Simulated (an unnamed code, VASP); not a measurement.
# WO3 (P4/ncc) in two plane-wave programs

Wanted: the spread between two codes on one cell, functional and k mesh. The cell is taken from a series of runs on this material, whose earlier steps may have relaxed, scaled, displaced or heated it; both programs get it as it stands.

Program: the unnamed code. Level of theory: plane waves, with VASP 6.6.1 beside it; PBEsol. Results are calculated unless marked as measured.

## 1. Set-up

Symmetry: P4/ncc, No. 130, tetragonal system. Conventional cell: a = 5.237 Å, b = 5.237 Å, c = 7.899 Å, α = 90.00°, β = 90.00°, γ = 90.00°. Nearest to W lie 6 O at 1.76 to 2.19 Å. Nearest to O lie 2 W at 1.90 Å. Nearest to O lie 2 W at 1.76 to 2.19 Å. Farther neighbours and most contacts between anions are not listed.

## 2. The unnamed code: relaxation of cell and atoms, PBEsol

The unnamed code runs on its default PAW (the set named soft_2) files.

The relaxed volume is the usual yardstick between codes: in a stiff, nearly cubic crystal its relative difference is about their pressure difference at one cell divided by the bulk modulus.

input.yaml reads:

```yaml
crystal:
  lattice:
    - [5.236582, 0.0, 0.0]
    - [0.0, 5.236582, 0.0]
    - [0.0, 0.0, 7.8991573]
  atoms:
    - { symbol: W, position: [0.0, 0.5, 0.21665774] }
    - { symbol: W, position: [0.0, 0.5, 0.71665774] }
    - { symbol: W, position: [0.5, 0.0, 0.28334226] }
    - { symbol: W, position: [0.5, 0.0, 0.78334226] }
    - { symbol: O, position: [0.29704974, 0.29704974, 0.75] }
    - { symbol: O, position: [0.79704974, 0.79704974, 0.25] }
    - { symbol: O, position: [0.29704974, 0.70295026, 0.25] }
    - { symbol: O, position: [0.20295026, 0.20295026, 0.25] }
    - { symbol: O, position: [0.79704974, 0.20295026, 0.75] }
    - { symbol: O, position: [0.70295026, 0.70295026, 0.75] }
    - { symbol: O, position: [0.20295026, 0.79704974, 0.75] }
    - { symbol: O, position: [0.70295026, 0.29704974, 0.25] }
    - { symbol: O, position: [0.0, 0.5, 0.99419025] }
    - { symbol: O, position: [0.5, 0.0, 0.50580975] }
    - { symbol: O, position: [0.0, 0.5, 0.49419025] }
    - { symbol: O, position: [0.5, 0.0, 0.00580975] }
basis:
  ecutwfc: 420
  xc_grid: 2
hamiltonian:
  xc: pbesol
kpoints:
  mp_grid: { grid: [5, 5, 4] }
scf:
  occupations: { method: fixed }
  max_iter: 100
relax:
  f_tol: 0.005
  max_steps: 60
  cell: {}
output:
  forces: true
  stress: true
checkpoint:
  write: "../cell.run"
  compress: false
  write_wavefunctions: false
  write_every: 100000
```

Command:

```sh
dft run input.yaml --threads 8 --pin off --max-ram 13189MiB --backend cpu --events-out ev --progress --plain --runs-dir out
```

Numbers of over 12 decimals in the logs are rounded to 6 here.

Log:

```text
Engine: dft, aarch64-unknown-linux-gnu
Pseudopotentials: kind: paw
Pseudopotential: W, paw, valence charge 14, recommended cutoff 420 eV (normal), W.paw
Pseudopotential: O, paw, valence charge 6, recommended cutoff 420 eV (normal), O.paw
Functional definition: PBEsol
  exchange = pbesol_x
  correlation = pbesol_c
Crystal: 16 atoms, lattice volume = 216.609 Å³
Basis set: ecut = 420 eV, 4243 PW (Γ), exchange–correlation on 72×72×108 points (8 copies of the dense FFT grid, shifted against one another)
Bands: 80, of which v1, the nominal top of the filled ones, is band 64 counted from 1 (63 counted from 0)
Symmetry: 16 space group operations
Space group: P4/ncc (ITA 130), of the structure as read, at distance tolerance 6.0e-5 Å
k-points: 18 of 100
Non-local potential: W, projectors of the file, l = 0: 3, l = 1: 2, l = 2: 2, l = 3: 1
Non-local potential: O, projectors of the file, l = 0: 2, l = 1: 2, l = 2: 1
PAW form: soft (Blöchl's): semilocal exchange-correlation on the pseudo side does not see the compensation charge
PAW frozen core: W, regenerated for the run's functional, and the local potential with it (the file was generated under x = pbe(κ = 0.804, μ = 0.219515), c = pbe(β = 0.066725))
PAW frozen core: O, regenerated for the run's functional, and the local potential with it (the file was generated under x = pbe(κ = 0.804, μ = 0.219515), c = pbe(β = 0.066725))
PAW one-centre angular grid: W, 590 points (default); XC on 64 Gauss nodes
PAW one-centre angular grid: O, 110 points (default); XC on 64 Gauss nodes
Initial density: superposition of atomic densities (neutral atoms: chi_scale 0, normalization atom), corrected by the library's trained network
Initial wavefunctions: pseudopotential atomic-orbital guess
Functional: x = pbesol(κ = 0.804, μ = 0.123457), c = pbesol(β = 0.046)
SCF iter   1: F=—  HF=-47761.010343 eV  |F-HF|=—  |Δ(HF+E_count)|=         —  Δρ=1.81e-2  dr2=6.24e-1  ethr=1.77e-3  ⟨swp⟩=4.4  Hψ=4753  notcnv=0  defer=244
preconditioner: auto → Resta (q_TF=auto, 2.499 Å⁻¹)  ε∞=5.9  [insulator: Δε(μ)=0.849 eV  Ē_g=11.221 eV  n_scr=50 (ndim 8)  ℏωp=24.7 eV  f_vac=0.174  ε∞_Penn≈5.9]
SCF iter   2: F=—  HF=-47760.893103 eV  |F-HF|=—  |Δ(HF+E_count)|=   1.17e-1  Δρ=6.17e-3  dr2=7.80e-2  ethr=4.88e-4  ⟨swp⟩=2.0  Hψ=2295  notcnv=0  defer=245
SCF iter   3: F=—  HF=-47760.878653 eV  |F-HF|=—  |Δ(HF+E_count)|=   1.44e-2  Δρ=1.65e-3  dr2=3.66e-3  ethr=6.10e-5  ⟨swp⟩=2.0  Hψ=1932  notcnv=0  defer=216
automatic band count: iteration 3 solves 78 bands in place of 80: the levels show a gap, and the empty bands left out lie too high to hold charge; the band table lists the bands solved (type scf.n_extra_bands for more)
SCF iter   4: F=—  HF=-47760.878928 eV  |F-HF|=—  |Δ(HF+E_count)|=   2.75e-4  Δρ=7.42e-4  dr2=1.06e-3  ethr=2.86e-6  ⟨swp⟩=2.0  Hψ=2436  notcnv=0  defer=216
SCF iter   5: F=—  HF=-47760.878743 eV  |F-HF|=—  |Δ(HF+E_count)|=   1.85e-4  Δρ=1.86e-4  dr2=5.46e-5  ethr=8.28e-7  ⟨swp⟩=2.0  Hψ=2017  notcnv=0  defer=184
SCF iter   6: F=—  HF=-47760.879490 eV  |F-HF|=—  |Δ(HF+E_count)|=   7.47e-4  Δρ=4.91e-5  dr2=8.30e-6  ethr=4.26e-8  ⟨swp⟩=2.1  Hψ=2280  notcnv=0  defer=156
SCF iter   7: F=—  HF=-47760.879490 eV  |F-HF|=—  |Δ(HF+E_count)|=   5.14e-8  Δρ=1.67e-5  dr2=1.04e-6  ethr=6.48e-9  ⟨swp⟩=2.0  Hψ=1547  notcnv=0  defer=156
SCF iter   8: F=-47760.879491 eV  HF=-47760.879491 eV  |F-HF|=8.70e-8  |Δ(HF+E_count)|=   7.67e-7  Δρ=3.32e-6  dr2=4.05e-8  ethr=7.81e-11  ⟨swp⟩=3.7  Hψ=5668  notcnv=0
SCF 1 converged in 8 iterations: F = -47760.879491 eV  dr2 = 4.05e-8
  greatest PAW one-centre occupation: 1.000 electrons in one spin orbital (limit 2), on the W atom at site 3 (counted from 0), in its partial waves of l = 0
relax step   1: F+E_penalty+E_count = -47760.87949086 eV  Δ(F+E_penalty+E_count) = +0.000e0 eV  max|allowed force component| = 1.341e-1 eV/Å  Δτ_max = 0.0000 Å  P = -1.739 GPa  Ω = 216.609 Å³  (8 SCF iters, dr2 threshold 1.00e-7 eV, accepted)
[...]
relax step   6: F+E_penalty+E_count = -47760.89282060 eV  Δ(F+E_penalty+E_count) = -2.324e-4 eV  max|allowed force component| = 5.704e-3 eV/Å  Δτ_max = 0.0025 Å  P = +0.002 GPa  Ω = 216.825 Å³  energy of the carried Pulay correction = -9.549e-4 eV  (7 SCF iters, dr2 threshold 1.92e-8 eV, accepted)
[...]
relax step   7: F+E_penalty+E_count = -47760.89288814 eV  Δ(F+E_penalty+E_count) = -6.755e-5 eV  max|allowed force component| = 5.951e-4 eV/Å  Δτ_max = 0.0008 Å  P = -0.000 GPa  Ω = 216.811 Å³  energy of the carried Pulay correction = -8.907e-4 eV  (6 SCF iters, dr2 threshold 2.03e-9 eV, accepted)
[...]
relax step   8: F+E_penalty+E_count = -47760.89386872 eV  Δ(F+E_penalty+E_count) = -9.806e-4 eV  max|allowed force component| = 5.278e-4 eV/Å  Δτ_max = 0.0000 Å  P = +0.007 GPa  Ω = 216.811 Å³  stress off target by 1.61e-2 GPa  SCF on the basis re-selected at this cell (its energy is not comparable with the rows above)  (6 SCF iters)
basis re-selected at this cell: Δ(F+E_penalty+E_count) = -9.806e-4 eV, ΔP = +0.007 GPa vs the last step (what re-selecting the basis moved, of the pressure what is left beyond the Pulay correction that the steps carried, after the strain that the cell walked since its last selection, with what the two solves' SCF thresholds leave and, on support functions, any second-order correction that the steps lacked; it is no m [...]
SCF converged after 6 iterations
Free energy (F): -47760.893869 eV
Harris-Foulkes:  -47760.893869 eV  (|F-HF|=8.00e-11)
Internal energy: -47760.893869 eV  (E = F + TS)
E sigma→0 (E₀):  -47760.893869 eV
Fermi energy:    5.993623 eV
--- Per-component energies (eV) ---
  E_band       = -1378.975832
  E_kinetic    = 3874.650337
  E_local      = -10630.801488  (includes V_loc(G=0)·N_el)
  E_nonlocal   = 580.897684
  E_hartree    = 3891.613806
  E_xc         = -1920.354500
  E_vxc        = -2056.031912  (∫ρ·V_xc dr)
  E_paw        = -35568.295593  (= ΣΔE_a)
  E_vpaw       = -930.947622  (= ΣTr[D̂ρ^β])
  E_aug_tail   = 0.029356  (compensation charges beyond the density's cutoff)
  E_ewald      = -7989.944094
  E_core_change = 1.310624  (= ΣΔE_core)
  E_smearing   = -0.000000  (= −TS)
  E_closure    = -0.000000  (closes the sum)
  Σ components = -47760.893869   (vs F -47760.893869, Δ=0.00e0)
--- Forces (eV/Å), atoms counted from 1 ---
  atom   1  W      0.00000000    -0.00000000    -0.00052781
  atom   2  W      0.00000000     0.00000000    -0.00052781
  atom   3  W     -0.00000000    -0.00000000     0.00052781
  atom   4  W     -0.00000000     0.00000000     0.00052781
  atom   5  O     -0.00005251    -0.00005251     0.00000000
  atom   6  O     -0.00005251    -0.00005251     0.00000000
  atom   7  O     -0.00005251     0.00005251     0.00000000
  atom   8  O      0.00005251     0.00005251    -0.00000000
  atom   9  O     -0.00005251     0.00005251    -0.00000000
  atom  10  O      0.00005251     0.00005251    -0.00000000
  atom  11  O      0.00005251    -0.00005251    -0.00000000
  atom  12  O      0.00005251    -0.00005251     0.00000000
  atom  13  O      0.00000000    -0.00000000     0.00052401
  atom  14  O      0.00000000    -0.00000000    -0.00052401
  atom  15  O     -0.00000000     0.00000000     0.00052401
  atom  16  O     -0.00000000     0.00000000    -0.00052401
  max |Σ_I F_I| component: 4.34e-18 eV/Å
--- Stress (GPa, compression-positive) ---
        0.016107       0.000000       0.000000
        0.000000       0.016107      -0.000000
        0.000000      -0.000000      -0.011945
  P = ⅓ Tr σ = 0.0068 GPa (0.068 kbar)
--- Relaxed structure (7 steps of the walk, 7 accepted, 1 SCFs on fresh bases) ---
  F+E_penalty+E_count = -47760.89386872 eV   max|allowed force component| = 5.278e-4 eV/Å   (the final SCF, on the basis selected at the relaxed cell)
  cell:  # Å, volume = 216.8107 Å³
    - [5.248381, 0, 0]
    - [0, 5.248381, 0]
    - [0, 0, 7.871004]
  atoms:
    - { symbol: W, position: [0, 0.500000, 0.216987] }
    - { symbol: W, position: [0, 0.500000, 0.716987] }
    - { symbol: W, position: [0.500000, 0, 0.283013] }
    - { symbol: W, position: [0.500000, 0, 0.783013] }
    - { symbol: O, position: [0.290029, 0.290029, 0.750000] }
    - { symbol: O, position: [0.790029, 0.790029, 0.25] }
    - { symbol: O, position: [0.290029, 0.709971, 0.25] }
    - { symbol: O, position: [0.209971, 0.209971, 0.25] }
    - { symbol: O, position: [0.790029, 0.209971, 0.750000] }
    - { symbol: O, position: [0.709971, 0.709971, 0.750000] }
    - { symbol: O, position: [0.209971, 0.790029, 0.750000] }
    - { symbol: O, position: [0.709971, 0.290029, 0.25] }
    - { symbol: O, position: [0, 0.500000, 0.994094] }
    - { symbol: O, position: [0.500000, 0, 0.505906] }
    - { symbol: O, position: [0, 0.500000, 0.494094] }
    - { symbol: O, position: [0.500000, 0, 0.00590602] }
```

Elapsed: 20 s, on 8 threads of Arm Neoverse V1, shared host; peak memory 1.1 GiB.

(Continued in part 2 of 2.)

[Lines on the potential files, build, host, timing and source positions are cut from VASP's logs without a mark.]

[Logs are printed without paths, hosts, clocks, repeated set-up lines and the standing remarks that a program may print on its own settings, such as how far it seeks lower states.]

[Hosts, paths, dates, database ids (printed as entryN), source tags and the programs' standing remarks are cut or masked in the printed files.]

[VASP runs that did not converge can be left out without a line of their own.]
